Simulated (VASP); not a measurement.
# ScB2 (P6/mmm) in VASP: a series of runs

The runs below take ScB2 through relaxation of cell and atoms, with PBEsol+D3(BJ), PBEsol.

All numbers are computed with VASP 6.6.1; they aren't measurements. Logs are shortened: lines on timing, memory, paths and dates and some standing lists are left out, and cuts for length are marked.

**1. The cell of the first run**

Symmetry: P6/mmm, No. 191, hexagonal system. Conventional cell: a = 3.150 Å, b = 3.150 Å, c = 3.520 Å, α = 90.00°, β = 90.00°, γ = 120.00°. Sc (site symmetry 6/mmm) has 12 B at 2.53 Å and 6 Sc at 3.15 Å within 3.3 Å. B (site symmetry -6m2) has 3 B at 1.82 Å within 2.4 Å.

**2. Relaxation of cell and atoms, PBEsol+D3(BJ)**

File INCAR:

```
SYSTEM = ScB2
ALGO = Normal
EDIFF = 1E-7
EDIFFG = -0.01
ENCUT = 500
GGA = PS
GGA_COMPAT = .False.
IBRION = 2
ISIF = 3
ISMEAR = 1
IVDW = 12
LASPH = .True.
LCHARG = .False.
LREAL = .False.
LWAVE = .False.
NELM = 120
NELMIN = 4
NSW = 80
PREC = Accurate
SIGMA = 0.1
```

File KPOINTS:

```
k-points
0
Gamma
  7 7 5
  0 0 0
```

File POSCAR:

```
ScB2
1.0
    3.1500000000      0.0000000000      0.0000000000
   -1.5750000000      2.7279800000      0.0000000000
    0.0000000000      0.0000000000      3.5200000000
Sc B
1 2
Direct
    0.0000000000      0.0000000000      0.0000000000
    0.3333333333      0.6666666667      0.5000000000
    0.6666666667      0.3333333333      0.5000000000
```

Potentials or basis: VASP PAW PBE potentials, release 64 (Sc_sv, B).

Command:

```sh
$ cat potpaw_PBE.64/Sc_sv/POTCAR potpaw_PBE.64/B/POTCAR > POTCAR
$ mpirun -np 1 vasp_std > vasp.out
```

OUTCAR:

```text
SYSTEM = ScB2
   EDIFF = 1E-7
   EDIFFG = -0.01
   ENCUT = 500
   GGA = PS
   IBRION = 2
   ISIF = 3
   ISMEAR = 1
   IVDW = 12
   LASPH = .True.
   LREAL = .False.
   NELM = 120
   NELMIN = 4
   NSW = 80
   PREC = Accurate
 IVDW          = 12

 ion  position               nearest neighbor table
   1  0.000  0.000  0.000-   2 2.53   2 2.53   3 2.53   3 2.53   2 2.53   3 2.53   2 2.53   3 2.53
                             3 2.53   3 2.53   2 2.53   2 2.53
   2  0.333  0.667  0.500-   3 1.82   3 1.82   3 1.82   1 2.53   1 2.53   1 2.53   1 2.53   1 2.53
                             1 2.53
   3  0.667  0.333  0.500-   2 1.82   2 1.82   2 1.82   1 2.53   1 2.53   1 2.53   1 2.53   1 2.53
                             1 2.53

  LATTYP: Found a hexagonal cell.
 ALAT       =     3.1500000000
 C/A-ratio  =     1.1174603175

  Lattice vectors:

 A1 = (   3.1500000000,   0.0000000000,   0.0000000000)
 A2 = (  -1.5750000000,   2.7279800000,   0.0000000000)
 A3 = (   0.0000000000,   0.0000000000,   3.5200000000)

Analysis of symmetry for initial positions (statically):
=====================================================================
 Subroutine PRICEL returns:
 Original cell was already a primitive cell.

 Routine SETGRP: Setting up the symmetry group for a
 hexagonal supercell.

 Subroutine GETGRP returns: Found 24 space group operations
 (whereof 24 operations were pure point group operations)
 out of a pool of 24 trial point group operations.

The static configuration has the point symmetry D_6h.

Analysis of symmetry for dynamics (positions and initial velocities):
=====================================================================
 Subroutine PRICEL returns:
 Original cell was already a primitive cell.

 Routine SETGRP: Setting up the symmetry group for a
 hexagonal supercell.

 Subroutine GETGRP returns: Found 24 space group operations
 (whereof 24 operations were pure point group operations)
 out of a pool of 24 trial point group operations.

The dynamic configuration has the point symmetry D_6h.

 Subroutine INISYM returns: Found 24 space group operations
 (whereof 24 operations are pure point group operations),
 and found     1 'primitive' translations

----------------------------------------------------------------------------------------

                                     Primitive cell

  volume of cell :      30.2478

  direct lattice vectors                    reciprocal lattice vectors
     3.150000000  0.000000000  0.000000000     0.317460317  0.183285801  0.000000000
    -1.575000000  2.727980000  0.000000000     0.000000000  0.366571602  0.000000000
     0.000000000  0.000000000  3.520000000     0.000000000  0.000000000  0.284090909

  length of vectors
     3.150000000  3.149999981  3.520000000     0.366571600  0.366571602  0.284090909

  position of ions in fractional coordinates (direct lattice)
     0.000000000  0.000000000  0.000000000
     0.333333333  0.666666667  0.500000000
     0.666666667  0.333333333  0.500000000

  ion indices of the primitive-cell ions
   primitive index   ion index
                 1           1
                 2           2
                 3           3

----------------------------------------------------------------------------------------

 KPOINTS: k-points

Automatic generation of k-mesh.
 Grid dimensions read from file:
 generate k-points for:    7    7    5

 Generating k-lattice:

  Cartesian coordinates                     Fractional coordinates (reciprocal lattice)
     0.045351474  0.026183686  0.000000000     0.142857143  0.000000000  0.000000000
     0.000000000  0.052367372  0.000000000     0.000000000  0.142857143  0.000000000
     0.000000000  0.000000000  0.056818182     0.000000000  0.000000000  0.200000000

  Length of vectors
     0.052367371  0.052367372  0.056818182

  Shift w.r.t. Gamma in fractional coordinates (k-lattice)
     0.000000000  0.000000000  0.000000000

 Subroutine IBZKPT returns following result:
 ===========================================

 Found     24 irreducible k-points:

 Following reciprocal coordinates:
            Coordinates               Weight
  0.000000  0.000000  0.000000      1.000000
  0.142857  0.000000  0.000000      6.000000
  0.285714  0.000000  0.000000      6.000000
  0.428571 -0.000000  0.000000      6.000000
  0.142857  0.142857  0.000000      6.000000
  0.285714  0.142857  0.000000     12.000000
[... 16 lines left out ...]
  0.428571  0.142857  0.400000     12.000000
  0.285714  0.285714  0.400000     12.000000
   k-points           NKPTS =     24   k-points in BZ     NKDIM =     24   number of bands    NBANDS=     12
   number of dos      NEDOS =    301   number of ions     NIONS =      3
   total plane-waves  NPLWV =  16128
   dimension x,y,z NGX =    24 NGY =   24 NGZ =   28
   dimension x,y,z NGXF=    48 NGYF=   48 NGZF=   56
   ions per type =               1   2
   NGX,Y,Z   is equivalent  to a cutoff of  12.67, 12.67, 13.22 a.u.
   NGXF,Y,Z  is equivalent  to a cutoff of  25.33, 25.33, 26.45 a.u.
 SYSTEM =  ScB2
   PREC   = accura    normal or accurate (medium, high low for compatibility)
   ISTART =      0    job   : 0-new  1-cont  2-samecut
   ICHARG =      2    charge: 1-file 2-atom 10-const
   ISPIN  =      1    spin polarized calculation?
   LNONCOLLINEAR =      F non collinear calculations
   LSORBIT =      F    spin-orbit coupling
   LASPH  =      T    aspherical Exc in radial PAW
   ENCUT  =  500.0 eV  36.75 Ry    6.06 a.u.   5.74  5.74  6.42*2*pi/ulx,y,z
   NELM   =    120;   NELMIN=  4; NELMDL= -5     # of ELM steps
   EDIFF  = 0.1E-06   stopping-criterion for ELM
   LREAL  =      F    real-space projection
   EDIFFG = -.1E-01   stopping-criterion for IOM
   NSW    =     80    number of steps for IOM
   IBRION =      2    ionic relax: 0-MD 1-quasi-New 2-CG
   NFREE  =      1    steps in history (QN), initial steepest desc. (CG)
   ISIF   =      3    stress and relaxation
   ISYM   =      2    0-nonsym 1-usesym 2-fastsym
   POTIM  = 0.5000    time-step for ionic-motion
   TEBEG  =    0.0;   TEEND  =   0.0 temperature during run
   PSTRESS=    0.0 pullay stress
   NELECT =      17.0000    total number of electrons
   NUPDOWN=      -1.0000    fix difference up-down
   EMIN   =  10.00;   EMAX   =-10.00  energy-range for DOS
   EFERMI =   0.00;   METHOD = LEGACY
   ISMEAR =     1;   SIGMA  =   0.10  broadening in eV -4-tet -1-fermi 0-gaus
   EFERMI_NEDOS =   21; number of points for ismear=-14 and -15
   IALGO  =     38    algorithm
   IMIX   =      4    mixing-type and parameters
     AMIX     =   0.40;   BMIX     =  1.00
     AMIX_MAG =   1.60;   BMIX_MAG =  1.00
  volume/ion in A,a.u.               =      10.08        68.04
  Fermi-wavevector in a.u.,A,eV,Ry     =   1.351013  2.553045 24.833862  1.825237
  Thomas-Fermi vector in A             =   2.478470
   LORBIT       =      0    0 simple, 1 ext, 2 COOP (PROOUT), +10 PAW based schemes
   GGA     = PS    functional components
   LHFCALC =     F    Hartree Fock is set to
   AEXX    =    0.0000 exact exchange contribution
   IVDW    =    12    specifies the selected vdW correction
   LEPSILON=     F    determine dielectric tensor
   LRPA    =     F    only Hartree local field effects (RPA)
 conjugate gradient relaxation of ions
 non-spin polarized calculation
 Methfessel and Paxton  Order N= 1 SIGMA  =   0.10
  energy-cutoff  :      500.00
  volume of cell :       30.25
 maximum number of plane-waves:       781
 NGX is ok and might be reduce to    24
   NGX = 11   NGY = 11   NGZ = 13

--------------------------------------- Ionic step        1  -------------------------------------------

 number of electron      17.0000002 magnetization

 Free energy of the ion-electron system (eV)
  ---------------------------------------------------
  ext. energy  EPLUGINS =         0.00000000
  ---------------------------------------------------
  free energy    TOTEN  =       -23.34142701 eV

  energy without entropy =      -23.34202675  energy(sigma->0) =      -23.34162693

------------------------ aborting loop because EDIFF is reached ----------------------------------------

 Edisp (eV)   -0.90879

 E8    (eV) :    -0.5877

  FORCE on cell =-STRESS in cart. coord.  units (eV):
  Direction    XX          YY          ZZ          XY          YZ          ZX
  --------------------------------------------------------------------------------------
  -------------------------------------------------------------------------------------
  Total      -1.83789    -1.83789    -1.62209     0.00000     0.00000     0.00000
  in kB     -97.34975   -97.34974   -85.91939     0.00000     0.00000     0.00000
  external pressure =      -93.54 kB  Pullay stress =        0.00 kB
[... 227 lines left out ...]
  energy  without entropy=      -24.2942034661  energy(sigma->0) =      -24.29386711

--------------------------------------- Ionic step        7  -------------------------------------------

 number of electron      17.0000002 magnetization

 Free energy of the ion-electron system (eV)
  ---------------------------------------------------
  ext. energy  EPLUGINS =         0.00000000
  ---------------------------------------------------
  free energy    TOTEN  =       -23.33920762 eV

  energy without entropy =      -23.33972444  energy(sigma->0) =      -23.33937990

 E-fermi :   6.3124     XC(G=0): -12.2255

 val. band max:        6.2564946027   @ k =   0.2857   0.0000   0.4000
 cond. band min:       6.3834105152   @ k =   0.2857   0.1429   0.2000
 fundamental gap:      0.1269159125
 Fermi energy:         6.3124274754

 k-point     1 :       0.0000    0.0000    0.0000
  band No.  band energies     occupation
      1     -41.5804      2.00000
      2     -20.4201      2.00000
      3     -20.0713      2.00000
      4     -20.0713      2.00000
      5      -5.5620      2.00000
      6       4.7162      2.00000
      7       5.2891      2.00000
      8       5.2891      2.00000
      9       5.7605      2.00000
     10      10.5533      0.00000
     11      10.5533      0.00000
     12      11.3654      0.00000
[... 377 lines left out ...]
  FREE ENERGIE OF THE ION-ELECTRON SYSTEM (eV)
  ---------------------------------------------------
  free  energy   TOTEN  =       -24.2937046921 eV

  energy  without entropy=      -24.2942215146  energy(sigma->0) =      -24.29387697

 reached required accuracy - stopping structural energy minimisation
```

It took 50 s on 1 thread of Intel Xeon 8481C, shared host; peak memory 0.16 GiB.

What came out:

```
Free energy                           : -24.2937 eV
Relaxed volume                        : 9.61 Å³/atom
Relaxed cell                          : a = 3.102 Å, b = 3.102 Å, c = 3.459 Å, α = 90.00°, β = 90.00°, γ = 120.00°
Space group after relaxing (to 0.1 Å) : P6/mmm (No. 191)
Energy gained by relaxing             : 14.5 meV/atom
Ionic steps                           : 7
Pressure after relaxing               : -0.1 GPa
Band gap on the k mesh                : zero (an odd number of electrons rules out a gap without spin polarisation)
Dispersion energy per atom            : -0.318 eV
```

Step by step:
```
step  energy change (eV)  largest force (eV/Å)  pressure (GPa)  volume (Å³)
   1              0.0000                0.0000           -9.35        30.25
   2             -0.0142                0.0000            8.73        27.74
   3             -0.0432                0.0000           -0.08        28.84
   4             -0.0431                0.0000            0.12        28.81
   5             -0.0435                0.0000            0.18        28.79
   6             -0.0435                0.0000            0.18        28.79
   7             -0.0435                0.0000           -0.12        28.83
```

Final structure:
```cif
data_structure
_symmetry_space_group_name_H-M 'P 1'
_symmetry_Int_Tables_number 1
_cell_length_a 3.1020
_cell_length_b 3.1020
_cell_length_c 3.4592
_cell_angle_alpha 90.000
_cell_angle_beta 90.000
_cell_angle_gamma 120.000
_cell_volume 28.83
loop_
_atom_site_label
_atom_site_type_symbol
_atom_site_fract_x
_atom_site_fract_y
_atom_site_fract_z
_atom_site_occupancy
Sc1 Sc 0.00000 0.00000 0.00000 1
B1 B 0.33333 0.66667 0.50000 1
B2 B 0.66667 0.33333 0.50000 1
```

Caveat: the PAW data sets were made with another functional, which shifts forces and pressure a little; an odd number of electrons without spin polarisation forces a metal; a magnetic or distorted state may lie lower.

**3. Relaxation of cell and atoms, PBEsol**

File INCAR:

```
SYSTEM = ScB2
PREC     = Accurate       ! precision mode
ENCUT    = 500            ! plane-wave cutoff, eV
EDIFF    = 1E-7           ! SCF threshold, eV
ISMEAR   = 1              ! smearing method
SIGMA    = 0.1            ! smearing width, eV
LREAL    = .FALSE.        ! projectors in reciprocal space
LASPH    = .TRUE.         ! aspherical terms in the spheres
NELM     = 120            ! most SCF steps
ALGO     = Normal         ! electronic algorithm
ISIF     = 3              ! what is computed and relaxed
LWAVE    = .FALSE.        ! write WAVECAR
LCHARG   = .FALSE.        ! write CHGCAR
GGA      = PS             ! functional
IBRION   = 2              ! ionic algorithm
NSW      = 80             ! ionic steps
EDIFFG   = -0.01          ! ionic threshold
GGA_COMPAT= .FALSE.      
NELMIN   = 4
```

File KPOINTS:

```
regular mesh
0
G
  7 7 5
  0 0 0
```

POSCAR is that of step 2.

Potentials or basis: VASP PAW PBE potentials, release 64 (Sc_sv, B).

Command:

```sh
$ cat potpaw_PBE.64/Sc_sv/POTCAR potpaw_PBE.64/B/POTCAR > POTCAR
$ mpirun -np 1 vasp_std > vasp.out
```

Run time: 29 s. Hardware: 1 thread of Intel Xeon 8481C, shared host; peak memory 0.15 GiB.

The run converged. Its results:

```
Free energy                           : -23.3511 eV
Relaxed volume                        : 9.85 Å³/atom
Relaxed cell                          : a = 3.125 Å, b = 3.125 Å, c = 3.495 Å, α = 90.00°, β = 90.00°, γ = 120.00°
Space group after relaxing (to 0.1 Å) : P6/mmm (No. 191)
Energy gained by relaxing             : 3.2 meV/atom
Ionic steps                           : 5
Pressure after relaxing               : 0.1 GPa
Band gap on the k mesh                : zero (an odd number of electrons rules out a gap without spin polarisation)
```

The path:
```tsv
step	energy change (eV)	largest force (eV/Å)	pressure (GPa)	volume (Å³)
1	0.0000	0.0000	-4.45	30.25
2	-0.0033	0.0000	3.81	29.04
3	-0.0097	0.0000	-0.04	29.57
4	-0.0097	0.0000	0.05	29.56
5	-0.0097	0.0000	0.09	29.55
```

Final structure:
```
Sc B
1.0
     3.12480    0.00000    0.00000
    -1.56240    2.70616    0.00000
     0.00000    0.00000    3.49470
Sc B
1 2
Direct
  0.00000 0.00000 0.00000
  0.33333 0.66667 0.50000
  0.66667 0.33333 0.50000
```

Levels at points of the mesh, in eV from the Fermi level:
```tsv
k point	band 6	band 7	band 8	band 9	band 10	band 11
(0.00, 0.00, 0.00)	-1.65	-1.00	-1.00	-0.55	4.12	4.12
```

Caveat: the PAW data sets were made with another functional, which shifts forces and pressure a little; an odd number of electrons without spin polarisation forces a metal; a magnetic or distorted state may lie lower.

The gap in the log of VASP goes by the Fermi energy; the results here count the filled bands.